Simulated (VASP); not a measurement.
# LaI (P6_3/mmc) in VASP: settings compared, part 2 of 2

VASP 6.6.1. The steps go on from the part before.

## Step 3: Single point, LDA

This run uses another cell than the first one, of 30.49 Å³/atom.

File INCAR:

```
SYSTEM = LaI
ALGO = Normal
EDIFF = 1E-6
ENCUT = 520
ISIF = 2
ISMEAR = 0
LASPH = .True.
LCHARG = .False.
LREAL = .False.
LWAVE = .False.
NBANDS = 26
NELM = 80
PREC = Accurate
SIGMA = 0.1
```

File KPOINTS:

```
k-points
0
Gamma
  6 6 3
  0 0 0
```

File POSCAR:

```
LaI
1.0
    3.8958241635      0.0000000000      0.0000000000
   -1.9479120817      3.3738826943      0.0000000000
    0.0000000000      0.0000000000      9.2773952808
La I
2 2
Direct
    0.0000000000      0.0000000000      0.0000000000
    0.0000000000      0.0000000000      0.5000000000
    0.3333333333      0.6666666667      0.2500000000
    0.6666666667      0.3333333333      0.7500000000
```

Potentials or basis: VASP PAW LDA potentials, release 64 (La, I).

The run is started by

```bash
$ cat potpaw_LDA.64/La/POTCAR potpaw_LDA.64/I/POTCAR > POTCAR
$ mpirun -np 1 vasp_std > vasp.out
```

OUTCAR:

```text
SYSTEM = LaI
   EDIFF = 1E-6
   ENCUT = 520
   ISIF = 2
   ISMEAR = 0
   LASPH = .True.
   LREAL = .False.
   NELM = 80
   PREC = Accurate

 ion  position               nearest neighbor table
   1  0.000  0.000  0.000-   3 3.23   4 3.23   4 3.23   3 3.23   4 3.23   3 3.23
   2  0.000  0.000  0.500-   3 3.23   4 3.23   4 3.23   3 3.23   4 3.23   3 3.23
   3  0.333  0.667  0.250-   1 3.23   2 3.23   1 3.23   2 3.23   1 3.23   2 3.23
   4  0.667  0.333  0.750-   1 3.23   2 3.23   1 3.23   2 3.23   1 3.23   2 3.23

  LATTYP: Found a hexagonal cell.
 ALAT       =     3.8958241635
 C/A-ratio  =     2.3813690997

  Lattice vectors:

 A1 = (   3.8958241635,   0.0000000000,   0.0000000000)
 A2 = (  -1.9479120817,   3.3738826943,   0.0000000000)
 A3 = (   0.0000000000,   0.0000000000,   9.2773952808)

Analysis of symmetry for initial positions (statically):
=====================================================================
 Subroutine PRICEL returns:
 Original cell was already a primitive cell.

 Routine SETGRP: Setting up the symmetry group for a
 hexagonal supercell.

 Subroutine GETGRP returns: Found 24 space group operations
 (whereof 12 operations were pure point group operations)
 out of a pool of 24 trial point group operations.

The static configuration has the point symmetry D_3d.
 The point group associated with its full space group is D_6h.

Analysis of symmetry for dynamics (positions and initial velocities):
=====================================================================
 Subroutine PRICEL returns:
 Original cell was already a primitive cell.

 Routine SETGRP: Setting up the symmetry group for a
 hexagonal supercell.

 Subroutine GETGRP returns: Found 24 space group operations
 (whereof 12 operations were pure point group operations)
 out of a pool of 24 trial point group operations.

The dynamic configuration has the point symmetry D_3d.
 The point group associated with its full space group is D_6h.

 Subroutine INISYM returns: Found 24 space group operations
[... 110 lines left out ...]
     AMIX_MAG =   1.60;   BMIX_MAG =  1.00
  volume/ion in A,a.u.               =      30.49       205.73
  Fermi-wavevector in a.u.,A,eV,Ry     =   1.090077  2.059947 16.167368  1.188268
  Thomas-Fermi vector in A             =   2.226294
   LORBIT       =      0    0 simple, 1 ext, 2 COOP (PROOUT), +10 PAW based schemes
   GGA     = CA    functional components
   LHFCALC =     F    Hartree Fock is set to
   AEXX    =    0.0000 exact exchange contribution
   IVDW    =     0    specifies the selected vdW correction
   LEPSILON=     F    determine dielectric tensor
   LRPA    =     F    only Hartree local field effects (RPA)
 non-spin polarized calculation
 Gauss-broadening in eV      SIGMA  =   0.10
  energy-cutoff  :      520.00
  volume of cell :      121.94
 maximum number of plane-waves:      3317
 NGX is ok and might be reduce to    30
   NGX = 15   NGY = 15   NGZ = 35

 number of electron      35.9999998 magnetization

 Free energy of the ion-electron system (eV)
  ---------------------------------------------------
  ext. energy  EPLUGINS =         0.00000000
  ---------------------------------------------------
  free energy    TOTEN  =       -20.05076522 eV

  energy without entropy =      -20.03836644  energy(sigma->0) =      -20.04456583

 E-fermi :   9.5191     XC(G=0): -10.2366

 val. band max:        9.3003246222   @ k =   0.1667   0.1667   0.0000
 cond. band min:       9.5483296919   @ k =   0.1667   0.1667   0.0000
 fundamental gap:      0.2480050697
 Fermi energy:         9.5191059209

 k-point     1 :       0.0000    0.0000    0.0000
  band No.  band energies     occupation
      1     -23.5993      2.00000
      2     -23.5887      2.00000
      3      -8.5240      2.00000
      4      -7.6511      2.00000
      5      -6.9600      2.00000
      6      -6.9600      2.00000
[... 395 lines left out ...]
     25      10.9754      0.00000
     26      10.9911      0.00000

------------------------ aborting loop because EDIFF is reached ----------------------------------------

  FORCE on cell =-STRESS in cart. coord.  units (eV):
  Direction    XX          YY          ZZ          XY          YZ          ZX
  --------------------------------------------------------------------------------------
  -------------------------------------------------------------------------------------
  Total        0.0047893      0.0047893     -0.0784593      0.0000000      0.0000000      0.0000000
  in kB        0.0629261      0.0629261     -1.0308598      0.0000000      0.0000000      0.0000000
  external PRESSURE =      -0.3016692 kB  Pullay stress =       0.0000000 kB

 VOLUME and BASIS-vectors are now :
 -----------------------------------------------------------------------------
  energy-cutoff  :      520.00
  volume of cell :      121.94
      direct lattice vectors                 reciprocal lattice vectors
     3.895824163  0.000000000  0.000000000     0.256685096  0.148197209  0.000000000
    -1.947912082  3.373882694  0.000000000     0.000000000  0.296394419  0.000000000
     0.000000000  0.000000000  9.277395281     0.000000000  0.000000000  0.107788875

 POSITION                                       TOTAL-FORCE (eV/Angst)
 -----------------------------------------------------------------------------------
      0.00000      0.00000      0.00000         0.000000     -0.000000      0.000000
      0.00000      0.00000      4.63870         0.000000     -0.000000      0.000000
     -0.00000      2.24926      2.31935         0.000000     -0.000000     -0.000000
      1.94791      1.12463      6.95805        -0.000000      0.000000      0.000000
 -----------------------------------------------------------------------------------
    total drift:                               -0.000000      0.000000     -0.000000

  FREE ENERGIE OF THE ION-ELECTRON SYSTEM (eV)
  ---------------------------------------------------
  free  energy   TOTEN  =       -20.0507652236 eV

  energy  without entropy=      -20.0383664427  energy(sigma->0) =      -20.04456583
```

OSZICAR:

```text
N       E                     dE             d eps       ncg     rms          rms(c)
DAV:   1     0.371301950564E+03    0.37130E+03   -0.12986E+04   728   0.183E+03
DAV:   2     0.351124859166E+02   -0.33619E+03   -0.32445E+03  1072   0.294E+02
DAV:   3    -0.131719312825E+02   -0.48284E+02   -0.47389E+02  1040   0.152E+02
DAV:   4    -0.200436237991E+02   -0.68717E+01   -0.62817E+01  1346   0.406E+01
DAV:   5    -0.207352380043E+02   -0.69161E+00   -0.68863E+00  1232   0.136E+01    0.685E+00
DAV:   6    -0.201241970879E+02    0.61104E+00   -0.36226E+00  1448   0.132E+01    0.359E+00
DAV:   7    -0.200589613507E+02    0.65236E-01   -0.36440E-01  1344   0.309E+00    0.129E+00
DAV:   8    -0.200510807197E+02    0.78806E-02   -0.45116E-02  1336   0.140E+00    0.303E-01
DAV:   9    -0.200507429524E+02    0.33777E-03   -0.42037E-03  1176   0.471E-01    0.729E-02
DAV:  10    -0.200507610869E+02   -0.18134E-04   -0.57875E-04  1320   0.191E-01    0.375E-02
DAV:  11    -0.200507653332E+02   -0.42463E-05   -0.55457E-05  1232   0.678E-02    0.566E-03
DAV:  12    -0.200507652236E+02    0.10961E-06   -0.84201E-06  1192   0.237E-02
   1 F= -.20050765E+02 E0= -.20044566E+02  d E =-.123988E-01
```

stdout:

```text
POSCAR found type information on POSCAR LaI
 POSCAR found :  2 types and       4 ions
 scaLAPACK will be used
 LDA part: xc-table for (Slater(with rela. corr.)+CA(PZ))
 , standard interpolation
 POSCAR, INCAR and KPOINTS ok, starting setup
 FFT: planning ... GRIDC
 FFT: planning ... GRID_SOFT
 FFT: planning ... GRID
 WAVECAR not read
 entering main loop
```

Run time: 84 s. Hardware: 1 thread of AMD EPYC 7R13, shared host; peak memory 0.22 GiB.

What came out:

| Item | Value |
| --- | --- |
| Free energy | -20.0508 eV |
| Pressure | 0.0 GPa |
| Band gap on the k mesh | zero (bands 18 and 19 overlap by 0.41 eV) |

Stress tensor (GPa, compression positive):
```
 0.01  0.00  0.00
 0.00  0.01  0.00
 0.00  0.00 -0.10
```

Levels at points of the mesh, in eV from the Fermi level:
```csv
k point,band 14,band 15,band 16,band 17,band 18,band 19,band 20,band 21,band 22,band 23
"(0.00, 0.00, 0.00)",-3.80,-3.24,-3.24,-2.05,0.17,0.60,0.64,0.64,1.05,1.07
"(0.50, 0.00, 0.00)",-4.63,-4.50,-3.89,-1.68,-1.35,0.78,1.18,1.18,1.23,1.27
```

Caveat: spin-orbit coupling is left out, which moves the levels of the heavy elements.

## Step 4: Relaxation of cell and atoms, PBEsol+D3(BJ)

This run uses another cell than the first one, of 32.46 Å³/atom.

File INCAR:

```
  PREC = Accurate
  ENCUT = 600
  EDIFF = 1E-6
  ISMEAR = 0
  SIGMA = 0.1
  LREAL = False
  LASPH = True
  NELM = 80
  ALGO = Normal
  ISIF = 3
  LWAVE = False
  LCHARG = False
  GGA = PS
  IVDW = 12
  IBRION = 2
  NSW = 80
  EDIFFG = -0.01
```

File KPOINTS:

```
Automatic mesh
0
Gamma
  6 6 3
```

File POSCAR:

```
LaI
1.0
    3.9292000000      0.0000000000      0.0000000000
   -1.9646000000      3.4027870200      0.0000000000
    0.0000000000      0.0000000000      9.7120000000
La I
2 2
Direct
    0.0000000000      0.0000000000      0.0000000000
    0.0000000000      0.0000000000      0.5000000000
    0.3333333333      0.6666666667      0.2500000000
    0.6666666667      0.3333333333      0.7500000000
```

Potentials or basis: VASP PAW PBE potentials, release 64 (La, I).

The run is started by

```bash
$ cat potpaw_PBE.64/La/POTCAR potpaw_PBE.64/I/POTCAR > POTCAR
$ mpirun -np 1 vasp_std > vasp.out
```

Wall time 8.6 min (1 thread of AMD EPYC 7R13, shared host); peak memory 0.34 GiB.

Results (log left out):

- Free energy: -20.9014 eV
- Relaxed volume: 29.79 Å³/atom
- Relaxed cell: a = 3.853 Å, b = 3.853 Å, c = 9.267 Å, α = 90.00°, β = 90.00°, γ = 120.00°
- Space group after relaxing (to 0.1 Å): P6_3/mmc (No. 194)
- Energy gained by relaxing: 42.2 meV/atom
- Ionic steps: 9
- Pressure after relaxing: 0.0 GPa
- Band gap on the k mesh: zero (bands 18 and 19 overlap by 0.36 eV)
- Dispersion energy per atom: -0.515 eV

Step by step:
```tsv
step	energy change (eV)	largest force (eV/Å)	pressure (GPa)	volume (Å³)
1	0.0000	0.0000	-4.23	129.85
2	-0.1309	0.0000	2.60	114.37
3	-0.1656	0.0000	0.06	118.81
4	-0.1655	0.0000	0.18	118.60
5	-0.1677	0.0000	0.18	118.71
6	-0.1685	0.0000	0.17	118.86
7	-0.1686	0.0000	0.16	118.83
8	-0.1686	0.0000	-0.15	119.44
9	-0.1687	0.0000	0.01	119.14
```

Final structure:
```
CELL_PARAMETERS angstrom
3.85294 0.00000 0.00000
-1.92647 3.33674 0.00000
0.00000 0.00000 9.26735
ATOMIC_POSITIONS crystal
La 0.00000 0.00000 0.00000
La 0.00000 0.00000 0.50000
I 0.33333 0.66667 0.25000
I 0.66667 0.33333 0.75000
```

Levels at points of the mesh, in eV from the Fermi level:
```tsv
k point	band 15	band 16	band 17	band 18	band 19	band 20	band 21	band 22
(0.00, 0.00, 0.00)	-3.14	-3.14	-2.11	0.10	0.66	0.66	0.76	1.26
(0.50, 0.00, 0.00)	-4.47	-3.84	-1.75	-1.43	0.95	1.41	1.43	1.50
```

Caveat: the PAW data sets were made with another functional, which shifts forces and pressure a little; spin-orbit coupling is left out, which moves the levels of the heavy elements.

## Step 5: Relaxation of cell and atoms, LDA

This run uses another cell than the first one, of 32.46 Å³/atom.

File INCAR:

```
PREC = Accurate ; ENCUT = 600
EDIFF = 1E-6 ; ISMEAR = 0
SIGMA = 0.1 ; LREAL = False
LASPH = True ; NELM = 80
ALGO = Normal ; ISIF = 3
LWAVE = False ; LCHARG = False
IBRION = 2 ; NSW = 80
EDIFFG = -0.01
```

KPOINTS is that of step 4.

POSCAR is that of step 4.

Potentials or basis: VASP PAW LDA potentials, release 64 (La, I).

The run is started by

```bash
$ cat potpaw_LDA.64/La/POTCAR potpaw_LDA.64/I/POTCAR > POTCAR
$ mpirun -np 1 vasp_std > vasp.out
```

Wall time 7.4 min (1 thread of AMD EPYC 7R13, shared host); peak memory 0.26 GiB.

The run converged. Its results:

```
Free energy                           : -20.0514 eV
Relaxed volume                        : 30.47 Å³/atom
Relaxed cell                          : a = 3.897 Å, b = 3.897 Å, c = 9.264 Å, α = 90.00°, β = 90.00°, γ = 120.00°
Space group after relaxing (to 0.1 Å) : P6_3/mmc (No. 194)
Energy gained by relaxing             : 27.3 meV/atom
Ionic steps                           : 8
Pressure after relaxing               : 0.0 GPa
Band gap on the k mesh                : zero (bands 18 and 19 overlap by 0.42 eV)
```

Step by step:
```csv
step,energy change (eV),largest force (eV/Å),pressure (GPa),volume (Å³)
1,0.0000,0.0000,-3.20,129.85
2,-0.0838,0.0000,1.88,118.04
3,-0.1010,0.0000,0.18,121.25
4,-0.1066,0.0000,0.13,121.49
5,-0.1091,0.0000,0.07,121.76
6,-0.1091,0.0000,-0.07,122.05
7,-0.1091,0.0000,-0.02,121.91
8,-0.1091,0.0000,0.01,121.87
```

Final structure:
```xyz
4
Lattice="3.8974 0.0000 0.0000 -1.9487 3.3753 0.0000 0.0000 0.0000 9.2640" Properties=species:S:1:pos:R:3 pbc="T T T"
La    0.0000    0.0000    0.0000
La    0.0000    0.0000    4.6320
I     0.0000    2.2502    2.3160
I     1.9487    1.1251    6.9480
```

Levels at points of the mesh, in eV from the Fermi level:
```
           k point  band 15  band 16  band 17  band 18  band 19  band 20  band 21  band 22
(0.00, 0.00, 0.00)    -3.25    -3.25    -2.05     0.19     0.60     0.63     0.63     1.05
(0.50, 0.00, 0.00)    -4.50    -3.90    -1.68    -1.35     0.78     1.18     1.18     1.23
```

Caveat: spin-orbit coupling is left out, which moves the levels of the heavy elements.

## Step 6: Summary

```csv
task,level,potentials or basis,cell,cutoff (eV),gap on the mesh (eV),pressure (GPa),relaxed volume (Å³/atom)
single point,PBEsol+D3(BJ),"VASP PAW PBE potentials, release 64 (La, I)","a = 3.850, b = 3.850, c = 9.282 Å, angles 90.0, 90.0, 120.0°, 4 atoms",520,none,0.0,-
single point,LDA,"VASP PAW LDA potentials, release 64 (La, I)","a = 3.896, b = 3.896, c = 9.277 Å, angles 90.0, 90.0, 120.0°, 4 atoms",520,none,0.0,-
relaxation of cell and atoms,PBEsol+D3(BJ),"VASP PAW PBE potentials, release 64 (La, I)","relaxed from a = 3.929, b = 3.929, c = 9.712 Å, angles 90.0, 90.0, 120.0°, 4 atoms",600,none,0.0,29.79
relaxation of cell and atoms,LDA,"VASP PAW LDA potentials, release 64 (La, I)","relaxed from a = 3.929, b = 3.929, c = 9.712 Å, angles 90.0, 90.0, 120.0°, 4 atoms",600,none,0.0,30.47
```

Alike in all rows: no spin polarisation; k mesh 6 × 6 × 3; smearing gaussian 0.1 eV.

Caveats: spin-orbit coupling is left out, which moves the levels of the heavy elements; the PAW data sets were made with another functional, which shifts forces and pressure a little (at least some runs).

Total energies depend on the potentials used, so only differences within one code and one set of settings carry meaning.

The gap in the log of VASP goes by the Fermi energy; the results here count the filled bands.